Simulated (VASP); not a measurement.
# AlBO3 (R-3c) in VASP: single point with r2SCAN

Aim: the single point of AlBO3 with r2SCAN.

All numbers are computed with VASP 6.6.1; they aren't measurements. Logs are shortened: lines on timing, memory, paths and dates and some standing lists are left out, and cuts for length are marked.

## Step 1: The crystal as given

Symmetry: R-3c, No. 167, trigonal system. Conventional cell: a = 4.488 Å, b = 4.488 Å, c = 13.820 Å, α = 90.00°, β = 90.00°, γ = 120.00°. Al (site symmetry -3) has 6 O at 1.94 Å as nearest neighbours. B (site symmetry 32) has 3 O at 1.38 Å as nearest neighbours. O (site symmetry 2) has 1 B at 1.38 Å as nearest neighbours.

## Step 2: Single point, r2SCAN

Contents of POSCAR:

```
AlBO3
1.0
    4.4881620541     -0.0000002887     -0.0000001624
   -2.2440807770      3.8868624995     -0.0000000594
   -2.2440807770      1.2956210960      4.6066720343
Al B O
2 2 6
Direct
    0.0000000000      0.0000000000      0.0000000000
    0.5000000000      0.5000000000      0.5000000000
    0.2500000000      0.7500000000      0.7500000000
    0.7500000000      0.2500000000      0.2500000000
    0.9423724783      0.7500000000      0.7500000000
    0.2500000000      0.4423724783      0.7500000000
    0.5576275217      0.0576275217      0.7500000000
    0.0576275217      0.2500000000      0.2500000000
    0.7500000000      0.5576275217      0.2500000000
    0.4423724783      0.9423724783      0.2500000000
```

Contents of INCAR.step1:

```
SYSTEM = AlBO3
  PREC = Accurate
  ENCUT = 520
  ISMEAR = -1
  SIGMA = 0.0497
  LREAL = .FALSE.
  LASPH = .TRUE.
  NELM = 100
  NBANDS = 35
  GGA = PE
  ALGO = Normal
  EDIFF = 1E-4
  LWAVE = .TRUE.
  LCHARG = .FALSE.
```

Contents of INCAR.step2:

```
SYSTEM = AlBO3
  PREC = Accurate
  ENCUT = 520
  EDIFF = 1E-6
  ISMEAR = -1
  SIGMA = 0.0497
  LREAL = .FALSE.
  LASPH = .TRUE.
  NELM = 100
  ALGO = Normal
  ISIF = 2
  LWAVE = .FALSE.
  LCHARG = .FALSE.
  METAGGA = R2SCAN
  LMIXTAU = .TRUE.
  NBANDS = 35
  ISTART = 1
```

Contents of KPOINTS:

```
Automatic mesh
0
G
  5 5 5
  0 0 0
```

Potentials or basis: VASP PAW PBE potentials, release 64 (Al, B, O).

Run with:

```sh
$ cat potpaw_PBE.64/Al/POTCAR potpaw_PBE.64/B/POTCAR potpaw_PBE.64/O/POTCAR > POTCAR
$ cp INCAR.step1 INCAR
$ mpirun -np 1 vasp_std > vasp.out
$ cp INCAR.step2 INCAR
$ mpirun -np 1 vasp_std > vasp.out
```

OUTCAR:

```text
SYSTEM = AlBO3
   PREC = Accurate
   ENCUT = 520
   EDIFF = 1E-6
   ISMEAR = -1
   LREAL = .FALSE.
   LASPH = .TRUE.
   NELM = 100
   ISIF = 2
   METAGGA = R2SCAN
   ISTART = 1

 ion  position               nearest neighbor table
   1  0.000  0.000  0.000-   5 1.94   8 1.94   7 1.94  10 1.94   9 1.94   6 1.94
   2  0.500  0.500  0.500-   6 1.94   9 1.94   8 1.94   5 1.94   7 1.94  10 1.94
   3  0.250  0.750  0.750-   6 1.38   5 1.38   7 1.38
   4  0.750  0.250  0.250-   9 1.38   8 1.38  10 1.38
   5  0.942  0.750  0.750-   3 1.38   1 1.94   2 1.94
   6  0.250  0.442  0.750-   3 1.38   2 1.94   1 1.94
   7  0.558  0.058  0.750-   3 1.38   1 1.94   2 1.94
   8  0.058  0.250  0.250-   4 1.38   1 1.94   2 1.94
   9  0.750  0.558  0.250-   4 1.38   2 1.94   1 1.94
  10  0.442  0.942  0.250-   4 1.38   1 1.94   2 1.94

  LATTYP: Found a trigonal (rhomboedric) cell.
 ALAT       =     5.2854479271
 COS(alpha) =     0.6394682915

  Lattice vectors:

 A1 = (   0.0000000000,  -2.5912414035,   4.6066720937)
 A2 = (   2.2440812771,   1.2956208073,   4.6066718719)
 A3 = (  -2.2440807770,   1.2956210960,   4.6066720343)

Analysis of symmetry for initial positions (statically):
=====================================================================
 Subroutine PRICEL returns:
 Original cell was already a primitive cell.

 Routine SETGRP: Setting up the symmetry group for a
 trigonal (rhombohedral) supercell.

 Subroutine GETGRP returns: Found 12 space group operations
 (whereof  6 operations were pure point group operations)
 out of a pool of 12 trial point group operations.

The static configuration has the point symmetry S_6 .
 The point group associated with its full space group is D_3d.

Analysis of symmetry for dynamics (positions and initial velocities):
=====================================================================
 Subroutine PRICEL returns:
 Original cell was already a primitive cell.

 Routine SETGRP: Setting up the symmetry group for a
 trigonal (rhombohedral) supercell.

 Subroutine GETGRP returns: Found 12 space group operations
 (whereof  6 operations were pure point group operations)
 out of a pool of 12 trial point group operations.

The dynamic configuration has the point symmetry S_6 .
 The point group associated with its full space group is D_3d.

 Subroutine INISYM returns: Found 12 space group operations
 (whereof  6 operations are pure point group operations),
 and found     1 'primitive' translations

----------------------------------------------------------------------------------------

                                     Primitive cell

  volume of cell :      80.3628

  direct lattice vectors                    reciprocal lattice vectors
     4.488162054 -0.000000289 -0.000000162     0.222808365  0.128638451  0.072358804
    -2.244080777  3.886862499 -0.000000059     0.000000014  0.257276924 -0.072358826
    -2.244080777  1.295621096  4.606672034     0.000000008  0.000000008  0.217076449

  length of vectors
     4.488162054  4.488162054  5.285447927     0.267258705  0.267258705  0.217076449

  position of ions in fractional coordinates (direct lattice)
     0.000000000  0.000000000  0.000000000
     0.500000000  0.500000000  0.500000000
     0.250000000  0.750000000  0.750000000
     0.750000000  0.250000000  0.250000000
     0.942372478  0.750000000  0.750000000
     0.250000000  0.442372478  0.750000000
     0.557627522  0.057627522  0.750000000
     0.057627522  0.250000000  0.250000000
     0.750000000  0.557627522  0.250000000
     0.442372478  0.942372478  0.250000000

  ion indices of the primitive-cell ions
   primitive index   ion index
                 1           1
                 2           2
                 3           3
                 4           4
                 5           5
                 6           6
                 7           7
                 8           8
                 9           9
                10          10

----------------------------------------------------------------------------------------

 KPOINTS: Automatic mesh

Automatic generation of k-mesh.
 Grid dimensions read from file:
 generate k-points for:    5    5    5

 Generating k-lattice:

  Cartesian coordinates                     Fractional coordinates (reciprocal lattice)
     0.044561673  0.025727690  0.014471761     0.200000000 -0.000000000  0.000000000
     0.000000003  0.051455385 -0.014471765    -0.000000000  0.200000000  0.000000000
     0.000000002  0.000000002  0.043415290    -0.000000000  0.000000000  0.200000000

  Length of vectors
     0.053451741  0.053451741  0.043415290

  Shift w.r.t. Gamma in fractional coordinates (k-lattice)
     0.000000000  0.000000000  0.000000000

 Subroutine IBZKPT returns following result:
 ===========================================

 Found     19 irreducible k-points:

 Following reciprocal coordinates:
            Coordinates               Weight
  0.000000  0.000000  0.000000      1.000000
  0.200000 -0.000000  0.000000      6.000000
  0.400000 -0.000000  0.000000      6.000000
  0.200000  0.200000 -0.000000      6.000000
  0.400000  0.200000 -0.000000     12.000000
 -0.400000  0.200000  0.000000     12.000000
[... 11 lines left out ...]
  0.000000 -0.000000  0.400000      2.000000
  0.200000 -0.000000  0.400000      6.000000
   k-points           NKPTS =     19   k-points in BZ     NKDIM =     19   number of bands    NBANDS=     35
   number of dos      NEDOS =    301   number of ions     NIONS =     10
   total plane-waves  NPLWV =  51840
   dimension x,y,z NGX =    36 NGY =   36 NGZ =   40
   dimension x,y,z NGXF=    72 NGYF=   72 NGZF=   80
   ions per type =               2   2   6
   NGX,Y,Z   is equivalent  to a cutoff of  13.33, 13.33, 12.58 a.u.
   NGXF,Y,Z  is equivalent  to a cutoff of  26.67, 26.67, 25.16 a.u.
 SYSTEM =  AlBO3
   PREC   = accura    normal or accurate (medium, high low for compatibility)
   ISTART =      1    job   : 0-new  1-cont  2-samecut
   ICHARG =      0    charge: 1-file 2-atom 10-const
   ISPIN  =      1    spin polarized calculation?
   LNONCOLLINEAR =      F non collinear calculations
   LSORBIT =      F    spin-orbit coupling
   LASPH  =      T    aspherical Exc in radial PAW
   ENCUT  =  520.0 eV  38.22 Ry    6.18 a.u.   8.35  8.35  9.83*2*pi/ulx,y,z
   NELM   =    100;   NELMIN=  2; NELMDL=  0     # of ELM steps
   EDIFF  = 0.1E-05   stopping-criterion for ELM
   LREAL  =      F    real-space projection
   EDIFFG = 0.1E-04   stopping-criterion for IOM
   NSW    =      0    number of steps for IOM
   IBRION =     -1    ionic relax: 0-MD 1-quasi-New 2-CG
   NFREE  =      0    steps in history (QN), initial steepest desc. (CG)
   ISIF   =      2    stress and relaxation
   ISYM   =      2    0-nonsym 1-usesym 2-fastsym
   POTIM  = 0.5000    time-step for ionic-motion
   TEBEG  =    0.0;   TEEND  =   0.0 temperature during run
   PSTRESS=    0.0 pullay stress
   NELECT =      48.0000    total number of electrons
   NUPDOWN=      -1.0000    fix difference up-down
   EMIN   =  10.00;   EMAX   =-10.00  energy-range for DOS
   EFERMI =   0.00;   METHOD = LEGACY
   ISMEAR =    -1;   SIGMA  =   0.05  broadening in eV -4-tet -1-fermi 0-gaus
   EFERMI_NEDOS =   21; number of points for ismear=-14 and -15
   IALGO  =     38    algorithm
   IMIX   =      4    mixing-type and parameters
     AMIX     =   0.40;   BMIX     =  1.00
     AMIX_MAG =   1.60;   BMIX_MAG =  1.00
  volume/ion in A,a.u.               =       8.04        54.23
  Fermi-wavevector in a.u.,A,eV,Ry     =   1.378702  2.605368 25.862197  1.900818
  Thomas-Fermi vector in A             =   2.503739
   LORBIT       =      0    0 simple, 1 ext, 2 COOP (PROOUT), +10 PAW based schemes
   METAGGA = R2SCAN    functional components
   LHFCALC =     F    Hartree Fock is set to
   AEXX    =    0.0000 exact exchange contribution
   IVDW    =     0    specifies the selected vdW correction
   LEPSILON=     F    determine dielectric tensor
   LRPA    =     F    only Hartree local field effects (RPA)
 non-spin polarized calculation
  energy-cutoff  :      520.00
  volume of cell :       80.36
 maximum number of plane-waves:      2177
 NGX is ok and might be reduce to    36
   NGX = 17   NGY = 17   NGZ = 19

 number of electron      48.0000000 magnetization

 Free energy of the ion-electron system (eV)
  ---------------------------------------------------
  ext. energy  EPLUGINS =         0.00000000
  ---------------------------------------------------
  free energy    TOTEN  =       -93.75555298 eV

  energy without entropy =      -93.75555298  energy(sigma->0) =      -93.75555298

 E-fermi :   5.4954     XC(G=0): -12.1038

 val. band max:        4.4266186690   @ k =   0.0000   0.0000   0.0000
 cond. band min:      11.2565519269   @ k =   0.0000  -0.0000   0.2000
 fundamental gap:      6.8299332578
 Fermi energy:         5.4953777551

 k-point     1 :       0.0000    0.0000    0.0000
  band No.  band energies     occupation
      1     -16.9219      2.00000
      2     -15.3612      2.00000
      3     -14.1554      2.00000
      4     -14.1554      2.00000
      5     -14.0003      2.00000
      6     -14.0003      2.00000
[... 27 lines left out ...]
     34      19.6969      0.00000
     35      19.7340      0.00000

 k-point     2 :       0.2000   -0.0000    0.0000
  band No.  band energies     occupation
      1     -16.7134      2.00000
      2     -15.3156      2.00000
      3     -14.3721      2.00000
      4     -14.2234      2.00000
      5     -14.0800      2.00000
      6     -14.0763      2.00000
[... 27 lines left out ...]
     34      19.3545      0.00000
     35      19.5885      0.00000
[... 606 lines left out ...]
     34      18.4102      0.00000
     35      19.5086      0.00000

 k-point    19 :       0.2000   -0.0000    0.4000
  band No.  band energies     occupation
      1     -16.1332      2.00000
      2     -15.9882      2.00000
      3     -14.4552      2.00000
      4     -14.2861      2.00000
      5     -14.0675      2.00000
      6     -13.9955      2.00000
[... 27 lines left out ...]
     34      19.0060      0.00000
     35      19.7067      0.00000

------------------------ aborting loop because EDIFF is reached ----------------------------------------

  FORCE on cell =-STRESS in cart. coord.  units (eV):
  Direction    XX          YY          ZZ          XY          YZ          ZX
  --------------------------------------------------------------------------------------
  -------------------------------------------------------------------------------------
  Total       -1.7275935     -1.7275935     -1.6627299     -0.0000000      0.0000000      0.0000000
  in kB      -34.4426979    -34.4426979    -33.1495253     -0.0000000      0.0000000      0.0000000
  external PRESSURE =     -34.0116403 kB  Pullay stress =       0.0000000 kB

 VOLUME and BASIS-vectors are now :
 -----------------------------------------------------------------------------
  energy-cutoff  :      520.00
  volume of cell :       80.36
      direct lattice vectors                 reciprocal lattice vectors
     4.488162054 -0.000000289 -0.000000162     0.222808365  0.128638451  0.072358804
    -2.244080777  3.886862499 -0.000000059     0.000000014  0.257276924 -0.072358826
    -2.244080777  1.295621096  4.606672034     0.000000008  0.000000008  0.217076449

 POSITION                                       TOTAL-FORCE (eV/Angst)
 -----------------------------------------------------------------------------------
      0.00000      0.00000      0.00000         0.000000      0.000000      0.000000
      0.00000      2.59124      2.30334         0.000000      0.000000      0.000000
     -2.24408      3.88686      3.45500         0.000000      0.000000     -0.000000
      2.24408      1.29562      1.15167         0.000000      0.000000     -0.000000
      0.86340      3.88686      3.45500        -0.120648      0.000000      0.000000
     -1.55374      2.69116      3.45500         0.060324     -0.104484      0.000000
      0.69034      1.19571      3.45500         0.060324      0.104484     -0.000000
     -0.86340      1.29562      1.15167         0.120648     -0.000000     -0.000000
      1.55374      2.49133      1.15167        -0.060324      0.104484     -0.000000
     -0.69034      3.98678      1.15167        -0.060324     -0.104484      0.000000
 -----------------------------------------------------------------------------------
    total drift:                                0.000000     -0.000000     -0.000000

  FREE ENERGIE OF THE ION-ELECTRON SYSTEM (eV)
  ---------------------------------------------------
  free  energy   TOTEN  =       -93.7555529820 eV

  energy  without entropy=      -93.7555529819  energy(sigma->0) =      -93.75555298
```

It took 2.3 min on 1 thread of Intel Xeon Platinum 8488C (Sapphire Rapids), shared host; peak memory 0.24 GiB.

Results:

| Property | Result |
| --- | --- |
| Free energy | -93.7556 eV |
| Pressure | -3.4 GPa |
| Largest force | 0.121 eV/Å |
| Band gap on the k mesh | 6.83 eV, indirect (least direct gap 6.96 eV) |

Forces on the atoms (eV/Å):
```
Al   0.000  0.000  0.000
Al   0.000  0.000  0.000
B    0.000  0.000  0.000
B    0.000  0.000  0.000
O   -0.121  0.000  0.000
O    0.060 -0.104  0.000
O    0.060  0.104  0.000
O    0.121  0.000  0.000
O   -0.060  0.104  0.000
O   -0.060 -0.104  0.000
```

Caveat: the PAW data sets were made with another functional, which shifts forces and pressure a little; an odd mesh through Γ misses points on the zone boundary, where band edges often lie.
